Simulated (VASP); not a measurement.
# Sc2I: electronic free energy of the static lattice less the lowest against volume, fitted and tested on a withheld row

System: Sc2I, 2 Sc and 1 I in the cell, space group P-3m1. From the study “Sc2I with vdW-DF-cx: from relaxation to properties”.

Method: vdW-DF-cx; plane waves and PAW (Sc_sv, I); invented cell (VASP 6.6.1). Settings shared by all rows: PAW datasets (Sc_sv, I), PAW release PBE 64, 6×6×3 k-mesh, ENCUT 400 eV, ISMEAR -1, SIGMA 0.05 eV. The other levels ran on the cell relaxed with vdW-DF-cx, and without spin-orbit coupling unless named. Spin-orbit coupling is left out, and with elements this heavy it would split and shift bands near the Fermi level. The k-sampling is coarse for a metal, so the Fermi level, pressures and the shape of the cell carry errors. With an odd electron count and no spin the cell is a metal by construction. All values are for a static lattice at zero temperature.

Each row is one run; the cell is scaled evenly and the fractional positions agree within 0.0002.

Computed values, one withheld:

```
volume (Å³/atom)  electronic free energy of the static lattice less the lowest (meV/atom)
          23.961                                                                    17.74
          24.471                                                                     7.73
          24.981                                                                     1.97
          25.491                                                                     0.00
              26                                                                     1.51
           26.51                                                                        ?
           27.02                                                                    13.57
```

**Question.** What electronic free energy of the static lattice less the lowest should the row at volume = 26.51 Å³/atom hold? Fit a suitable law to the other rows.

**Law.** Energy against volume follows the Birch–Murnaghan form, which is a polynomial in the Eulerian strain: third order, a cubic in t = (V/25.491)^(−2/3) − 1. In symbols, E = c0 + c1 t + c2 t² + c3 t³, with electronic free energy of the static lattice less the lowest in meV/atom.

**Fit.** Least squares on 6 rows gives c0 = 0.0094184, c1 = 12.4644, c2 = 9683.43 and c3 = 246.648.

```
volume (Å³/atom)          t  computed     fit  computed − fit
          23.961   0.042129     17.74  17.739           0.001
          24.471   0.027598      7.73   7.734          -0.004
          24.981   0.013564      1.97   1.961           0.009
          25.491          0      0.00   0.009          -0.009
              26  -0.013094      1.51   1.506           0.004
           27.02   -0.03809     13.57  13.570           0.000
```

The slope vanishes at t = -6.44e-4, so the minimum lies at V = 25.491 × (1 + t)^(−3/2) = 25.52 Å³/atom. There B = V d²E/dV² = (4/9)(1 + t)² (d²E/dt²) / V = 54 GPa.

Shape and fractional positions are held, so this modulus can lie above that of a cell free to relax.

**Prediction.** At volume = 26.51 Å³/atom, t = -0.025793, so the law predicts 6.126 meV/atom. The computed value is 6.12 meV/atom, within one unit of its last digit of the prediction. The row lies between fitted rows, so this is an interpolation. The miss is of the size of the rounding of the printed values.

Wall times in the study that this comes from, which may hold more runs than are used here (VASP, SCF, vdW-DF-cx, Sc2I, 3 atoms, k-mesh 6×6×3, cutoff 400 eV): 6 runs, 28 to 34 s each, on 1 MPI rank of Intel Xeon 6975P-C (Granite Rapids), shared host.

[Lines on the potential files, build, host, timing and source positions are cut from VASP's logs without a mark.]

[Logs are printed without paths, hosts, clocks, repeated set-up lines and the standing remarks that a program may print on its own settings, such as how far it seeks lower states.]

[Hosts, paths, dates, database ids (printed as entryN), source tags and the programs' standing remarks are cut or masked in the printed files.]

[A measured line is paired with the nearest computed mode of its activity, which favours agreement.]

[In band tables of VASP the shares of atoms and orbitals are scaled to a sum of 1 inside the atoms' spheres.]
